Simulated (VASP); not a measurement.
# What goes wrong when the gap of ZrS2 is computed with a bad input

Aim: see how common mistakes in a band-structure run show up, on ZrS2. The starting structure is a cell with measured lattice constants from the literature and the atomic positions of a computed structure of the Materials Project. Cell and atoms stay as given unless a step says otherwise.

Main program and level: VASP 6.6.1; Kohn-Sham DFT with plane waves and PAW; LDA.

### Step 1. The starting structure

It takes space group P-3m1 (No. 164, trigonal). Conventional cell: a = 3.661 Å, b = 3.661 Å, c = 5.827 Å, α = 90.00°, β = 90.00°, γ = 120.00°. Zr has 6 S at 2.53 Å nearest. Nearest to S lie 3 Zr at 2.53 Å. Farther neighbours and most contacts between anions are not listed.

### Step 2. Reference bands

INCAR reads:

```
SYSTEM = ZrS2
PREC = Accurate
ENCUT = 350
EDIFF = 1E-06
NELM = 100
ISMEAR = 0
SIGMA = 0.03
LREAL = .FALSE.
ALGO = Normal
GGA = CA
NBANDS = 25
LORBIT = 11
LWAVE = .FALSE.
LCHARG = .FALSE.
KPAR = 4
```

POSCAR reads:

```
ZrS2
1.0
    3.6614999931      0.0000000000      0.0000000000
   -1.8307499965      3.1709520100      0.0000000000
    0.0000000000      0.0000000000      5.8270000000
Zr S
1 2
Direct
    0.0000000000      0.0000000000      0.0000000000
    0.3333333333      0.6666666667      0.2379099700
    0.6666666667      0.3333333333      0.7620900300
```

KPOINTS reads:

```
Automatic mesh
0
Gamma
8 8 4
0 0 0
```

KPOINTS_OPT reads:

```
Line mode
10
Line-mode
Reciprocal
  0.00000000   0.00000000   0.00000000 GAMMA
  0.50000000   0.00000000   0.00000000 M

  0.50000000   0.00000000   0.00000000 M
  0.33333333   0.33333333   0.00000000 K

  0.33333333   0.33333333   0.00000000 K
  0.00000000   0.00000000   0.00000000 GAMMA

  0.00000000   0.00000000   0.00000000 GAMMA
  0.00000000   0.00000000   0.50000000 A

  0.00000000   0.00000000   0.50000000 A
  0.50000000   0.00000000   0.50000000 L

  0.50000000   0.00000000   0.50000000 L
  0.33333333   0.33333333   0.50000000 H

  0.33333333   0.33333333   0.50000000 H
  0.00000000   0.00000000   0.50000000 A

  0.50000000   0.00000000   0.50000000 L
  0.50000000   0.00000000   0.00000000 M

  0.33333333   0.33333333   0.00000000 K
  0.33333333   0.33333333   0.50000000 H
```

PAW data sets: Zr_sv and S (LDA family, release 64).

Started as:

```bash
$ mpirun -np 4 vasp_std
```

Output:

```text
[banner, memory and clock lines left out]
running    4 mpi-ranks, on    1 nodes
 distrk:  each k-point on    1 cores,    4 groups
 distr:  one band on    1 cores,    1 groups

 POSCAR found type information on POSCAR ZrS
 POSCAR found :  2 types and       3 ions
 LDA part: xc-table for (Slater(with rela. corr.)+CA(PZ))
 , standard interpolation
 POSCAR, INCAR and KPOINTS ok, starting setup
 FFT: planning ... GRIDC
 FFT: planning ... GRID_SOFT
 FFT: planning ... GRID
 WAVECAR not read
 entering main loop
       N       E                     dE             d eps       ncg     rms          rms(c)
DAV:   1     0.119598065061E+03    0.11960E+03   -0.92649E+03  1750   0.660E+02
DAV:   2    -0.184170061751E+02   -0.13802E+03   -0.13328E+03  2203   0.197E+02
DAV:   3    -0.252667011519E+02   -0.68497E+01   -0.67819E+01  2779   0.387E+01
DAV:   4    -0.253952120733E+02   -0.12851E+00   -0.12840E+00  2395   0.480E+00
DAV:   5    -0.253970938962E+02   -0.18818E-02   -0.18817E-02  2479   0.549E-01    0.175E+01
DAV:   6    -0.234469156446E+02    0.19502E+01   -0.42829E+00  1859   0.102E+01    0.815E+00
DAV:   7    -0.233539926413E+02    0.92923E-01   -0.38207E-01  2118   0.301E+00    0.385E+00
DAV:   8    -0.233482445205E+02    0.57481E-02   -0.68121E-02  2198   0.120E+00    0.644E-01
DAV:   9    -0.233462641428E+02    0.19804E-02   -0.53144E-03  2052   0.412E-01    0.401E-01
DAV:  10    -0.233461929289E+02    0.71214E-04   -0.20169E-03  2113   0.224E-01    0.207E-01
DAV:  11    -0.233461498447E+02    0.43084E-04   -0.20939E-04  2084   0.787E-02    0.501E-02
DAV:  12    -0.233461500400E+02   -0.19527E-06   -0.29614E-05  2079   0.306E-02    0.121E-02
DAV:  13    -0.233461494162E+02    0.62373E-06   -0.26767E-06  1827   0.858E-03
   1 F= -.23346149E+02 E0= -.23346149E+02  d E =-.254047E-11
 Start KPOINTS_OPT (optional k-point list driver)
k-point batch [1-35\90]
       N       E                     dE             ncg
DAV:   1    -0.291300039591E+04   -0.16902E+05     1790
DAV:   2    -0.760310804151E+04   -0.46901E+04     2147
DAV:   3    -0.783130723500E+04   -0.22820E+03     2677
DAV:   4    -0.783636243694E+04   -0.50552E+01     2346
DAV:   5    -0.783645308649E+04   -0.90650E-01     2433
DAV:   6    -0.783645485242E+04   -0.17659E-02     2428
DAV:   7    -0.783645489534E+04   -0.42924E-04     2295
DAV:   8    -0.783645489737E+04   -0.20250E-05     1636
DAV:   9    -0.783645489749E+04   -0.12514E-06     1593
[...]
k-point batch [71-90\90]
       N       E                     dE             ncg
DAV:   1     0.658434159427E+04   -0.15820E+05     1016
DAV:   2     0.404227787115E+04   -0.25421E+04     1228
DAV:   3     0.392188691261E+04   -0.12039E+03     1574
DAV:   4     0.391894349480E+04   -0.29434E+01     1333
DAV:   5     0.391889878224E+04   -0.44713E-01     1389
DAV:   6     0.391889834277E+04   -0.43947E-03     1349
DAV:   7     0.391889833239E+04   -0.10379E-04     1246
DAV:   8     0.391889833208E+04   -0.30385E-06      908
```

It took 6.8 s on 4 MPI ranks of Intel Xeon 6975P-C (Granite Rapids), shared host; peak memory 0.64 GiB; 25 s of CPU time.

The logs omit lines about the potential files and the build; timing stands in the text.

OUTCAR, selected parts (step 2):

```text
ion  position               nearest neighbor table
   1  0.000  0.000  0.000-   2 2.53   3 2.53   2 2.53   3 2.53   3 2.53   2 2.53
   2  0.333  0.667  0.238-   1 2.53   1 2.53   1 2.53
   3  0.667  0.333  0.762-   1 2.53   1 2.53   1 2.53

  LATTYP: Found a hexagonal cell.
 ALAT       =     3.6614999931
 C/A-ratio  =     1.5914242827

 Subroutine GETGRP returns: Found 12 space group operations
 (whereof 12 operations were pure point group operations)

The static configuration has the point symmetry D_3d.

 Found     35 irreducible k-points:

   k-points           NKPTS =     35   k-points in BZ     NKDIM =     35   number of bands    NBANDS=     25

   dimension x,y,z NGX =    24 NGY =   24 NGZ =   36
   dimension x,y,z NGXF=    48 NGYF=   48 NGZF=   72

   ENCUT  =  350.0 eV  25.72 Ry    5.07 a.u.   5.59  5.59  8.89*2*pi/ulx,y,z

   NELECT =      24.0000    total number of electrons

 k-points in reciprocal lattice and weights: Automatic mesh
   0.00000000  0.00000000  0.00000000       0.004
   0.12500000  0.00000000  0.00000000       0.023
   0.25000000  0.00000000  0.00000000       0.023
   0.37500000  0.00000000  0.00000000       0.023
   0.50000000  0.00000000  0.00000000       0.012
   0.12500000  0.12500000  0.00000000       0.023
   0.25000000  0.12500000  0.00000000       0.047
   0.37500000  0.12500000  0.00000000       0.047
   0.25000000  0.25000000  0.00000000       0.023
[...]
0.25000000  0.25000000  0.50000000       0.023
   0.37500000  0.25000000  0.50000000       0.023

 average (electrostatic) potential at core
       1 -78.9238       2 -86.3900       3 -86.3900

 E-fermi :   4.7083

 k-point     1 :       0.0000    0.0000    0.0000
  band No.  band energies     occupation
    ...
      8       1.4503      2.00000
      9       1.4503      2.00000
     10       4.4016      2.00000
     11       4.4016      2.00000
     12       4.5412      2.00000
     13       5.9640      0.00000
     14       5.9640      0.00000
     15       6.9966      0.00000
     16       9.7266      0.00000
     17       9.7266      0.00000
    ...

 k-point     2 :       0.1250    0.0000    0.0000
  band No.  band energies     occupation
    ...
      8       1.3312      2.00000
      9       1.5610      2.00000
     10       3.4198      2.00000
     11       3.9612      2.00000
     12       4.5780      2.00000
     13       6.1089      0.00000
     14       6.4835      0.00000
     15       7.1513      0.00000
     16       9.1958      0.00000
     17       9.6566      0.00000
    ...

 k-point     3 :       0.2500    0.0000    0.0000
  band No.  band energies     occupation
    ...
      8       1.2530      2.00000
      9       1.7880      2.00000
     10       1.9404      2.00000
     11       3.4170      2.00000
     12       4.1568      2.00000
     13       5.9609      0.00000
     14       7.1682      0.00000
     15       7.5602      0.00000
     16       9.4708      0.00000
     17       9.7956      0.00000
    ...

  Total       -0.4975084     -0.4975084      0.5922170     -0.0000000      0.0000000     -0.0000000
  in kB      -11.7819528    -11.7819528     14.0248337     -0.0000000      0.0000000     -0.0000000
  external PRESSURE =      -3.1796906 kB  Pullay stress =       0.0000000 kB

  energy-cutoff  :      350.00
  volume of cell :       67.65
      direct lattice vectors                 reciprocal lattice vectors
     3.661499993  0.000000000  0.000000000     0.273112113  0.157681352  0.000000000
    -1.830749997  3.170952010  0.000000000     0.000000000  0.315362704  0.000000000
     0.000000000  0.000000000  5.827000000     0.000000000  0.000000000  0.171614896

 POSITION                                       TOTAL-FORCE (eV/Angst)
 -----------------------------------------------------------------------------------
      0.00000      0.00000      0.00000         0.000000      0.000000      0.000000
     -0.00000      2.11397      1.38630        -0.000000      0.000000      0.438732
      1.83075      1.05698      4.44070         0.000000     -0.000000     -0.438732
 -----------------------------------------------------------------------------------
    total drift:                               -0.000000      0.000000      0.000000

  FREE ENERGIE OF THE ION-ELECTRON SYSTEM (eV)
  ---------------------------------------------------
  free  energy   TOTEN  =       -23.3461494162 eV

  energy  without entropy=      -23.3461494162  energy(sigma->0) =      -23.34614942

 total charge
# of ion       s       p       d       tot
------------------------------------------
    1        2.180   6.029   1.512   9.721
    2        1.342   2.417   0.000   3.759
    3        1.342   2.417   0.000   3.759
--------------------------------------------------
tot          4.865  10.862   1.512  17.239

[... 3 further parts left out ...]
```

The reference gap is 0.892 eV.

### Step 3. Bands with a hybrid's name typed into the meta-GGA tag

A slip made on purpose: a hybrid's name typed into the meta-GGA tag. Against step 2 the input has METAGGA = HSE06 and no GGA (also changed: NELM).

INCAR reads:

```
SYSTEM = ZrS2
PREC = Accurate
ENCUT = 350
EDIFF = 1E-06
NELM = 60
ISMEAR = 0
SIGMA = 0.03
LREAL = .FALSE.
ALGO = Normal
NBANDS = 25
LORBIT = 11
LWAVE = .FALSE.
LCHARG = .FALSE.
KPAR = 4
METAGGA = HSE06
```

POSCAR is that of step 2.

KPOINTS is that of step 2.

KPOINTS_OPT is that of step 2.

Started as:

```bash
$ mpirun -np 4 vasp_std
```

Output:

```text
[banner, memory and clock lines left out]
running    4 mpi-ranks, on    1 nodes
[...]
|                                                                             |
|     EEEEEEE  RRRRRR   RRRRRR   OOOOOOO  RRRRRR      ###     ###     ###     |
|     E        R     R  R     R  O     O  R     R     ###     ###     ###     |
|     E        R     R  R     R  O     O  R     R     ###     ###     ###     |
|     EEEEE    RRRRRR   RRRRRR   O     O  RRRRRR       #       #       #      |
|     E        R   R    R   R    O     O  R   R                               |
|     E        R    R   R    R   O     O  R    R      ###     ###     ###     |
|     EEEEEEE  R     R  R     R  OOOOOOO  R     R     ###     ###     ###     |
|                                                                             |
|     Error: One of the selected functionals does not exist.                  |
|                                                                             |
|       ---->  I REFUSE TO CONTINUE WITH THIS SICK JOB ... BYE!!! <----       |
|                                                                             |

1
1
1
1
```

Run time: 3.6 s. Hardware: 4 MPI ranks.

VASP stopped with this message: “Error: One of the selected functionals does not exist”.

### Step 4. Bands with too few electronic steps

A slip made on purpose: too few electronic steps. Against step 2 the input has NELM = 4.

INCAR reads:

```
SYSTEM = ZrS2
PREC = Accurate
ENCUT = 350
EDIFF = 1E-06
NELM = 4
ISMEAR = 0
SIGMA = 0.03
LREAL = .FALSE.
ALGO = Normal
GGA = CA
NBANDS = 25
LORBIT = 11
LWAVE = .FALSE.
LCHARG = .FALSE.
KPAR = 4
```

POSCAR is that of step 3.

KPOINTS is that of step 3.

KPOINTS_OPT is that of step 3.

Started as:

```bash
$ mpirun -np 4 vasp_std
```

Output:

```text
[... set-up lines as in an earlier step ...]
 entering main loop
       N       E                     dE             d eps       ncg     rms          rms(c)
[... 4 cycles as in an earlier step ...]
 -----------------------------------------------------------------------------
|                                                                             |
|           W    W    AA    RRRRR   N    N  II  N    N   GGGG   !!!           |
|           W    W   A  A   R    R  NN   N  II  NN   N  G    G  !!!           |
|           W    W  A    A  R    R  N N  N  II  N N  N  G       !!!           |
|           W WW W  AAAAAA  RRRRR   N  N N  II  N  N N  G  GGG   !            |
|           WW  WW  A    A  R   R   N   NN  II  N   NN  G    G                |
|           W    W  A    A  R    R  N    N  II  N    N   GGGG   !!!           |
|                                                                             |
|     The electronic self-consistency was not achieved in the given           |
|     number of steps (NELM). The forces and other quantities evaluated       |
|     might not be reliable so examine the results carefully. If you find     |
|     spurious results, we suggest increasing NELM, if you were close to      |
|     convergence or switching to a different ALGO or adjusting the           |
|     density mixing parameters otherwise.                                    |
|                                                                             |
 -----------------------------------------------------------------------------

   1 F= -.25395212E+02 E0= -.25395212E+02  d E =-.539872E-14
 Start KPOINTS_OPT (optional k-point list driver)
k-point batch [1-35\90]
       N       E                     dE             ncg
DAV:   1    -0.291326554291E+04   -0.16903E+05     1790
DAV:   2    -0.760873994944E+04   -0.46955E+04     2146
DAV:   3    -0.783672859357E+04   -0.22799E+03     2701
DAV:   4    -0.784159120227E+04   -0.48626E+01     2354
[...]
k-point batch [71-90\90]
       N       E                     dE             ncg
DAV:   1     0.661616388072E+04   -0.15788E+05     1008
DAV:   2     0.404400360239E+04   -0.25722E+04     1228
DAV:   3     0.392152703038E+04   -0.12248E+03     1591
DAV:   4     0.391885297218E+04   -0.26741E+01     1294
```

Elapsed: 3.4 s, on 4 MPI ranks; peak memory 0.65 GiB.

OUTCAR, selected parts (step 4):

```text
  Total        2.8365649      2.8365649     -0.9193326      0.0000000     -0.0000000      0.0000000
  in kB       67.1752956     67.1752956    -21.7715595      0.0000000     -0.0000000      0.0000000
  external PRESSURE =      37.5263439 kB  Pullay stress =       0.0000000 kB

 POSITION                                       TOTAL-FORCE (eV/Angst)
 -----------------------------------------------------------------------------------
      0.00000      0.00000      0.00000         0.000000      0.000000      0.000000
     -0.00000      2.11397      1.38630        -0.000000     -0.000000      0.755001
      1.83075      1.05698      4.44070         0.000000      0.000000     -0.755001
 -----------------------------------------------------------------------------------
    total drift:                               -0.000000     -0.000000     -0.000000

  FREE ENERGIE OF THE ION-ELECTRON SYSTEM (eV)
  ---------------------------------------------------
  free  energy   TOTEN  =       -25.3952120733 eV

  energy  without entropy=      -25.3952120733  energy(sigma->0) =      -25.39521207

[... 2 parts as in an earlier step ...]

[... 1 further part left out ...]
[key lines of the parts left out:]
E-fermi :   3.7922
```

The electronic loop didn't reach EDIFF within its 4 cycles (NELM).

### Step 5. Bands with a k mesh far too coarse and no band path

A slip made on purpose: a k mesh far too coarse and no band path. Against step 2 the input has a 3×3×3 mesh and no band path (also changed: NELM, NBANDS, KPAR and NCORE).

INCAR reads:

```
SYSTEM = ZrS2
PREC = Accurate
ENCUT = 350
EDIFF = 1E-06
NELM = 60
ISMEAR = 0
SIGMA = 0.03
LREAL = .FALSE.
ALGO = Normal
GGA = CA
NBANDS = 18
LORBIT = 11
LWAVE = .FALSE.
LCHARG = .FALSE.
KPAR = 2
NCORE = 2
```

POSCAR is that of step 4.

KPOINTS reads:

```
Automatic mesh
0
Gamma
3 3 3
0 0 0
```

Started as:

```bash
$ mpirun -np 4 vasp_std
```

Output:

```text
[banner, memory and clock lines left out]
running    4 mpi-ranks, on    1 nodes
[...]
LDA part: xc-table for (Slater(with rela. corr.)+CA(PZ))
 , standard interpolation
 POSCAR, INCAR and KPOINTS ok, starting setup
[...]
entering main loop
       N       E                     dE             d eps       ncg     rms          rms(c)
DAV:   1     0.132187290886E+03    0.13219E+03   -0.97157E+03   252   0.913E+02
DAV:   2    -0.176872824568E+02   -0.14987E+03   -0.14658E+03   326   0.253E+02
DAV:   3    -0.252062699554E+02   -0.75190E+01   -0.74901E+01   420   0.518E+01
DAV:   4    -0.253173627922E+02   -0.11109E+00   -0.11101E+00   358   0.579E+00
[...]
DAV:  12    -0.231689170668E+02   -0.35634E-05   -0.34237E-05   308   0.318E-02    0.307E-02
DAV:  13    -0.231689155568E+02    0.15099E-05   -0.46082E-06   304   0.105E-02    0.106E-02
DAV:  14    -0.231689155100E+02    0.46867E-07   -0.29378E-07   152   0.297E-03
   1 F= -.23168916E+02 E0= -.23168916E+02  d E =-.217669E-17
```

It took 1.4 s on 4 MPI ranks; peak memory 0.47 GiB.

OUTCAR, selected parts (step 5):

```text
  Total        0.0899934      0.0899934      0.3050849      0.0000000      0.0000000      0.0000000
  in kB        2.1312153      2.1312153      7.2249959      0.0000000      0.0000000      0.0000000
  external PRESSURE =       3.8291422 kB  Pullay stress =       0.0000000 kB

 POSITION                                       TOTAL-FORCE (eV/Angst)
 -----------------------------------------------------------------------------------
      0.00000      0.00000      0.00000         0.000000      0.000000      0.000000
     -0.00000      2.11397      1.38630        -0.000000     -0.000000      0.297829
      1.83075      1.05698      4.44070         0.000000      0.000000     -0.297829
 -----------------------------------------------------------------------------------
    total drift:                               -0.000000      0.000000     -0.000000

  FREE ENERGIE OF THE ION-ELECTRON SYSTEM (eV)
  ---------------------------------------------------
  free  energy   TOTEN  =       -23.1689155100 eV

  energy  without entropy=      -23.1689155100  energy(sigma->0) =      -23.16891551

[... 1 part as in an earlier step ...]

[... 2 further parts left out ...]
[key lines of the parts left out:]
E-fermi :   4.7510
```

With a k mesh far too coarse and no band path the gap is 1.057 eV, +0.165 eV from the reference, read on the mesh alone.

(Part 1 of 2 ends here.)

[Lines on the potential files, build, host, timing and source positions are cut from VASP's logs without a mark.]

[Logs are printed without paths, hosts, clocks, repeated set-up lines and the standing remarks that a program may print on its own settings, such as how far it seeks lower states.]

[Hosts, paths, dates, database ids (printed as entryN), source tags and the programs' standing remarks are cut or masked in the printed files.]
